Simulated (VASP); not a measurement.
## SrTiO3 (Tausonite): how cutoff and mesh change the relaxed cell

How far does the relaxed cell of SrTiO3 (Tausonite) depend on cutoff and k mesh? The starting structure is a measured crystal structure from the Crystallography Open Database. The first relaxation on each setting starts from this cell expanded by 3 % in volume.

Method: Kohn-Sham DFT with plane waves and PAW; PBEsol, in VASP 6.6.1.

## Step 1: Starting point

Symmetry: Pm-3m, No. 221, cubic system. Conventional cell: a = 3.905 Å, b = 3.905 Å, c = 3.905 Å, α = 90.00°, β = 90.00°, γ = 90.00°. Nearest to Sr lie 12 O at 2.76 Å. Nearest to Ti lie 6 O at 1.95 Å. Nearest to O lie 2 Ti at 1.95 Å and 4 Sr at 2.76 Å. Nearest to O lie 2 Ti at 1.95 Å and 4 Sr at 2.76 Å. Farther neighbours and most contacts between anions are not listed.

As a file:

```xyz
10
Lattice="3.9053 0.0000 0.0000 0.0000 3.9053 0.0000 0.0000 0.0000 7.8106" Properties=species:S:1:pos:R:3 pbc="T T T"
Sr    1.9526    1.9526    1.9526
Sr    1.9526    1.9526    5.8579
Ti    0.0000    0.0000    0.0000
Ti    0.0000    0.0000    3.9053
O     0.0000    0.0000    1.9526
O     0.0000    0.0000    5.8579
O     0.0000    1.9526    0.0000
O     0.0000    1.9526    3.9053
O     1.9526    0.0000    0.0000
O     1.9526    0.0000    3.9053
```

## Step 2: Reference relaxation

This run starts from the cell of an earlier relaxation, which isn't shown; the restart sets up the plane waves anew.

INCAR reads:

```
SYSTEM = SrTiO3
PREC = Accurate
ENCUT = 520
EDIFF = 1E-06
NELM = 100
ISMEAR = 0
SIGMA = 0.03
LREAL = .FALSE.
ALGO = Normal
GGA = PS
NBANDS = 55
ISPIN = 2
MAGMOM = 0 0 1 -1 0 0 0 0 0 0
LASPH = .TRUE.
LMAXMIX = 4
LORBIT = 11
LWAVE = .FALSE.
LCHARG = .FALSE.
KPAR = 16
IBRION = 2
NSW = 50
ISIF = 3
EDIFFG = -0.006
```

POSCAR reads:

```
SrTiO3
1.0
    3.8962195520      0.0000000000      0.0000000000
    0.0000000000      3.8962195520      0.0000000000
    0.0000000000      0.0000000000      7.7923589713
Sr Ti O
2 2 6
Direct
    0.5000000000      0.5000000000      0.2500000000
    0.5000000000      0.5000000000      0.7500000000
    0.0000000000      0.0000000000      0.0000000000
    0.0000000000      0.0000000000      0.5000000000
    0.0000000000      0.0000000000      0.2500000000
    0.0000000000      0.0000000000      0.7500000000
    0.0000000000      0.5000000000      0.0000000000
    0.0000000000      0.5000000000      0.5000000000
    0.5000000000      0.0000000000      0.0000000000
    0.5000000000      0.0000000000      0.5000000000
```

KPOINTS reads:

```
Automatic mesh
0
Gamma
6 6 4
0 0 0
```

Potentials, in the order of the species: Sr_sv, Ti_sv and O (PBE family, release 64).

Command:

```
$ mpirun -np 16 vasp_std
```

What it wrote:

```text
[banner, memory and clock lines left out]
running   16 mpi-ranks, on    1 nodes
 distrk:  each k-point on    1 cores,   16 groups
 distr:  one band on    1 cores,    1 groups

 POSCAR found type information on POSCAR SrTiO
 POSCAR found :  3 types and      10 ions
|                                                                             |
|           W    W    AA    RRRRR   N    N  II  N    N   GGGG   !!!           |
|           W    W   A  A   R    R  NN   N  II  NN   N  G    G  !!!           |
|           W    W  A    A  R    R  N N  N  II  N N  N  G       !!!           |
|           W WW W  AAAAAA  RRRRR   N  N N  II  N  N N  G  GGG   !            |
|           WW  WW  A    A  R   R   N   NN  II  N   NN  G    G                |
|           W    W  A    A  R    R  N    N  II  N    N   GGGG   !!!           |
|                                                                             |
|     For optimal performance we recommend to set                             |
|       NCORE = 2 up to number-of-cores-per-socket                            |
|     NCORE specifies how many cores store one orbital (NPAR=cpu/NCORE).      |
|     This setting can greatly improve the performance of VASP for DFT.       |
|     The default, NCORE=1 might be grossly inefficient on modern             |
|     multi-core architectures or massively parallel machines. Do your        |
|     Unfortunately you need to use the default for GW and RPA                |
|     calculations (for HF NCORE is supported but not extensively tested      |
|     yet).                                                                   |
|                                                                             |

|                                                                             |
|               ----> ADVICE to this user running VASP <----                  |
|                                                                             |
|     You enforced a specific xc type in the INCAR file but a different       |
|     [... a line on the potential file left out ...]
|     I HOPE YOU KNOW WHAT YOU ARE DOING!                                     |
|                                                                             |

 LDA part: xc-table for (Slater+PW92), standard interpolation
 POSCAR, INCAR and KPOINTS ok, starting setup
 FFT: planning ... GRIDC
 FFT: planning ... GRID_SOFT
 FFT: planning ... GRID
 WAVECAR not read
 entering main loop
       N       E                     dE             d eps       ncg     rms          rms(c)
DAV:   1     0.956680862076E+03    0.95668E+03   -0.39487E+04  6600   0.160E+03
DAV:   2     0.382627198383E+02   -0.91842E+03   -0.85222E+03  6971   0.468E+02
DAV:   3    -0.951761775516E+02   -0.13344E+03   -0.13095E+03  8379   0.173E+02
DAV:   4    -0.102589291584E+03   -0.74131E+01   -0.73855E+01 10136   0.386E+01
DAV:   5    -0.102893996191E+03   -0.30470E+00   -0.30435E+00  9131   0.636E+00    0.401E+01
DAV:   6    -0.837369894138E+02    0.19157E+02   -0.87605E+01  9853   0.652E+01    0.224E+01
DAV:   7    -0.842008513504E+02   -0.46386E+00   -0.14781E+01  8881   0.215E+01    0.164E+01
DAV:   8    -0.843442331291E+02   -0.14338E+00   -0.34858E+00  8648   0.156E+01    0.654E+00
DAV:   9    -0.840383374868E+02    0.30590E+00   -0.83828E-01  8907   0.908E+00    0.132E+00
DAV:  10    -0.840356609292E+02    0.26766E-02   -0.12781E-01  9274   0.186E+00    0.102E+00
DAV:  11    -0.840335853834E+02    0.20755E-02   -0.27717E-02  8628   0.151E+00    0.403E-01
DAV:  12    -0.840323598707E+02    0.12255E-02   -0.54001E-03  9778   0.401E-01    0.159E-01
DAV:  13    -0.840321896118E+02    0.17026E-03   -0.96708E-04  8356   0.207E-01    0.677E-02
DAV:  14    -0.840321947930E+02   -0.51813E-05   -0.42411E-04  9490   0.165E-01    0.396E-02
DAV:  15    -0.840321993378E+02   -0.45448E-05   -0.13639E-04  8992   0.610E-02    0.155E-02
DAV:  16    -0.840322002077E+02   -0.86983E-06   -0.71926E-06  9354   0.176E-02
   1 F= -.84032200E+02 E0= -.84032200E+02  d E =-.840322E+02  mag=    -0.0000
 curvature:   0.00 expect dE= 0.000E+00 dE for cont linesearch  0.000E+00
 trial: gam= 0.00000 g(F)=  0.788E-61 g(S)=  0.236E-04 ort = 0.000E+00 (trialstep = 0.100E+01)
 search vector abs. value=  0.236E-04
 reached required accuracy - stopping structural energy minimisation
```

Wall time 36 s (16 MPI ranks of Intel Xeon 6975P-C (Granite Rapids), shared host); peak memory 8 GiB.

Lines that name or quote the potential files are left out of all logs, and their timing lines are given in words.

OUTCAR, selected parts (step 2):

```text
ion  position               nearest neighbor table
   1  0.500  0.500  0.250-   7 2.76   8 2.76   9 2.76  10 2.76   9 2.76  10 2.76   7 2.76   8 2.76
                             5 2.76   5 2.76   5 2.76   5 2.76   3 3.37   4 3.37   4 3.37   4 3.37
   2  0.500  0.500  0.750-   7 2.76   8 2.76   9 2.76  10 2.76   9 2.76  10 2.76   7 2.76   8 2.76
                             6 2.76   6 2.76   6 2.76   6 2.76   3 3.37   4 3.37   4 3.37   4 3.37
   3  0.000  0.000  0.000-   5 1.95   6 1.95   7 1.95   9 1.95   7 1.95   9 1.95   1 3.37   2 3.37
                             1 3.37   1 3.37   2 3.37   2 3.37   1 3.37   2 3.37
   4  0.000  0.000  0.500-   5 1.95   6 1.95   8 1.95  10 1.95   8 1.95  10 1.95   1 3.37   2 3.37
                             1 3.37   1 3.37   2 3.37   2 3.37   1 3.37   2 3.37
   5  0.000  0.000  0.250-   3 1.95   4 1.95   1 2.76   1 2.76   1 2.76   1 2.76
   6  0.000  0.000  0.750-   3 1.95   4 1.95   2 2.76   2 2.76   2 2.76   2 2.76
   7  0.000  0.500  0.000-   3 1.95   3 1.95   1 2.76   2 2.76   1 2.76   2 2.76
   8  0.000  0.500  0.500-   4 1.95   4 1.95   1 2.76   2 2.76   1 2.76   2 2.76
   9  0.500  0.000  0.000-   3 1.95   3 1.95   1 2.76   1 2.76   2 2.76   2 2.76
  10  0.500  0.000  0.500-   4 1.95   4 1.95   1 2.76   1 2.76   2 2.76   2 2.76

  LATTYP: Found a simple tetragonal cell.
 ALAT       =     3.8962195520
 C/A-ratio  =     1.9999794332

 Subroutine GETGRP returns: Found 16 space group operations
 (whereof 16 operations were pure point group operations)

The static configuration has the point symmetry D_4h.

 Found     30 irreducible k-points:

   k-points           NKPTS =     30   k-points in BZ     NKDIM =     30   number of bands    NBANDS=     55

   dimension x,y,z NGX =    30 NGY =   30 NGZ =   60
   dimension x,y,z NGXF=    60 NGYF=   60 NGZF=  120

   ENCUT  =  520.0 eV  38.22 Ry    6.18 a.u.   7.24  7.24 14.49*2*pi/ulx,y,z

   NELECT =      80.0000    total number of electrons

 k-points in reciprocal lattice and weights: Automatic mesh
   0.00000000  0.00000000  0.00000000       0.007
   0.16666667  0.00000000  0.00000000       0.028
   0.33333333  0.00000000  0.00000000       0.028
   0.50000000  0.00000000  0.00000000       0.014
   0.16666667  0.16666667  0.00000000       0.028
   0.33333333  0.16666667  0.00000000       0.056
   0.50000000  0.16666667  0.00000000       0.028
   0.33333333  0.33333333  0.00000000       0.028
   0.50000000  0.33333333  0.00000000       0.028
[...]
0.50000000  0.33333333  0.50000000       0.028
   0.50000000  0.50000000  0.50000000       0.007

 average (electrostatic) potential at core
       1 -34.2454       2 -34.2454       3 -76.1798       4 -76.1798       5 -69.4571
       6 -69.4571       7 -69.4565       8 -69.4565       9 -69.4565      10 -69.4565

 E-fermi :   4.2802

 spin component 1
 k-point     1 :       0.0000    0.0000    0.0000
  band No.  band energies     occupation
    ...
     36       3.3417      1.00000
     37       3.3417      1.00000
     38       3.7261      1.00000
     39       3.7262      1.00000
     40       3.7262      1.00000
     41       5.8935      0.00000
     42       5.8936      0.00000
     43       5.8936      0.00000
     44       6.0745      0.00000
     45       7.8935      0.00000
    ...

 k-point     2 :       0.1667    0.0000    0.0000
  band No.  band energies     occupation
    ...
     36       2.9518      1.00000
     37       2.9526      1.00000
     38       3.0009      1.00000
     39       3.5732      1.00000
     40       3.5733      1.00000
     41       5.9370      0.00000
     42       6.4913      0.00000
     43       6.4913      0.00000
     44       6.6035      0.00000
     45       7.8946      0.00000
    ...

 k-point     3 :       0.3333    0.0000    0.0000
  band No.  band energies     occupation
    ...
     36       2.4946      1.00000
     37       2.5235      1.00000
     38       3.4044      1.00000
     39       3.4045      1.00000
     40       3.7450      1.00000
     41       6.0275      0.00000
     42       7.4562      0.00000
     43       7.4562      0.00000
     44       7.4918      0.00000
     45       7.8988      0.00000
    ...

 k-point     4 :       0.5000    0.0000    0.0000
  band No.  band energies     occupation
    ...
     36       2.4820      1.00000
     37       2.4821      1.00000
     38       3.3414      1.00000
     39       3.3415      1.00000
     40       3.9848      1.00000
     41       6.0746      0.00000
     42       7.8935      0.00000
     43       7.8935      0.00000
     44       7.9017      0.00000
     45       7.9017      0.00000
    ...

 k-point     5 :       0.1667    0.1667    0.0000
  band No.  band energies     occupation
    ...
     36       2.8681      1.00000
     37       2.9687      1.00000
     38       3.0603      1.00000
     39       3.2350      1.00000
     40       3.3375      1.00000
     41       6.4504      0.00000
     42       6.5829      0.00000
     43       6.7845      0.00000
     44       6.9515      0.00000
     45       7.9418      0.00000
    ...

 k-point     6 :       0.3333    0.1667    0.0000
  band No.  band energies     occupation
    ...
     36       2.9410      1.00000
     37       2.9579      1.00000
     38       3.0851      1.00000
     39       3.0856      1.00000
     40       3.7602      1.00000
     41       6.5693      0.00000
     42       7.4670      0.00000
     43       7.5171      0.00000
     44       7.6635      0.00000
     45       8.0084      0.00000
    ...

  Total       -0.0397410     -0.0397410     -0.0416861      0.0000000      0.0000000      0.0000000
  in kB       -0.5382612     -0.5382612     -0.5646071      0.0000000      0.0000000      0.0000000
  external PRESSURE =      -0.5470432 kB  Pullay stress =       0.0000000 kB

  energy-cutoff  :      520.00
  volume of cell :      118.29
      direct lattice vectors                 reciprocal lattice vectors
     3.896219552  0.000000000  0.000000000     0.256659048  0.000000000  0.000000000
     0.000000000  3.896219552  0.000000000     0.000000000  0.256659048  0.000000000
     0.000000000  0.000000000  7.792358971     0.000000000  0.000000000  0.128330844

 POSITION                                       TOTAL-FORCE (eV/Angst)
 -----------------------------------------------------------------------------------
      1.94811      1.94811      1.94809        -0.000000      0.000000     -0.000000
      1.94811      1.94811      5.84427        -0.000000      0.000000      0.000000
      0.00000      0.00000      0.00000         0.000000      0.000000     -0.000000
      0.00000      0.00000      3.89618         0.000000      0.000000      0.000000
      0.00000      0.00000      1.94809        -0.000000     -0.000000      0.000000
      0.00000      0.00000      5.84427        -0.000000     -0.000000     -0.000000
      0.00000      1.94811      0.00000        -0.000000     -0.000000     -0.000000
      0.00000      1.94811      3.89618        -0.000000     -0.000000     -0.000000
      1.94811      0.00000      0.00000         0.000000      0.000000     -0.000000
      1.94811      0.00000      3.89618         0.000000      0.000000     -0.000000
 -----------------------------------------------------------------------------------
    total drift:                                0.000000     -0.000000      0.000000

  FREE ENERGIE OF THE ION-ELECTRON SYSTEM (eV)
  ---------------------------------------------------
  free  energy   TOTEN  =       -84.0322002077 eV

  energy  without entropy=      -84.0322002077  energy(sigma->0) =      -84.03220021

 reached required accuracy - stopping structural energy minimisation

 total charge
# of ion       s       p       d       tot
------------------------------------------
    1        1.997   5.762   0.208   7.967
    2        1.997   5.762   0.208   7.967
    3        2.236   6.331   1.781  10.349
    4        2.236   6.331   1.781  10.349
    5        1.560   3.475   0.000   5.035
    6        1.560   3.475   0.000   5.035
    7        1.560   3.475   0.000   5.035
    8        1.560   3.475   0.000   5.035
    9        1.560   3.475   0.000   5.035
   10        1.560   3.475   0.000   5.035
--------------------------------------------------
tot         17.825  45.037   3.979  66.842

 magnetization (x)
# of ion       s       p       d       tot
------------------------------------------
    1        0.000   0.000   0.000   0.000
    2        0.000   0.000   0.000   0.000
    3        0.000   0.000   0.000   0.000
    4       -0.000  -0.000  -0.000  -0.000
    5        0.000   0.000   0.000   0.000
    6        0.000   0.000   0.000   0.000
    7       -0.000  -0.000   0.000  -0.000
    8        0.000   0.000   0.000   0.000
    9       -0.000  -0.000   0.000  -0.000
   10        0.000   0.000   0.000   0.000
--------------------------------------------------
tot          0.000   0.000   0.000   0.000

[... 1 further part left out ...]
```

CONTCAR:

```
SrTiO3
   1.00000000000000
     3.8962195519999998    0.0000000000000000    0.0000000000000000
     0.0000000000000000    3.8962195519999998    0.0000000000000000
     0.0000000000000000    0.0000000000000000    7.7923589712999997
  Sr              Ti              O
     2     2     6
Direct
     0.5000000000000000    0.5000000000000000    0.2500000000000000
     0.5000000000000000    0.5000000000000000    0.7500000000000000
     0.0000000000000000    0.0000000000000000    0.0000000000000000
     0.0000000000000000    0.0000000000000000    0.5000000000000000
     0.0000000000000000    0.0000000000000000    0.2500000000000000
     0.0000000000000000    0.0000000000000000    0.7500000000000000
     0.0000000000000000    0.5000000000000000    0.0000000000000000
     0.0000000000000000    0.5000000000000000    0.5000000000000000
     0.5000000000000000    0.0000000000000000    0.0000000000000000
     0.5000000000000000    0.0000000000000000    0.5000000000000000
```

The moments of the start collapse, so the state is non-magnetic; other starts or orders were not tried. The PAW data sets were made with PBE, which is usual practice but a small mismatch for other functionals. The run keeps the 16 symmetry operations of its start, so it cannot find a distortion of lower symmetry.

The reference relaxation ends at 11.829 Å³ an atom. Pressures at 0.985 and 1.015 times this volume, from two more relaxations that aren't shown, give a bulk modulus of 184.2 GPa.

[end of part 1 of 2]

[Lines on the potential files, build, host, timing and source positions are cut from VASP's logs without a mark.]

[Logs are printed without paths, hosts, clocks, repeated set-up lines and the standing remarks that a program may print on its own settings, such as how far it seeks lower states.]

[Hosts, paths, dates, database ids (printed as entryN), source tags and the programs' standing remarks are cut or masked in the printed files.]
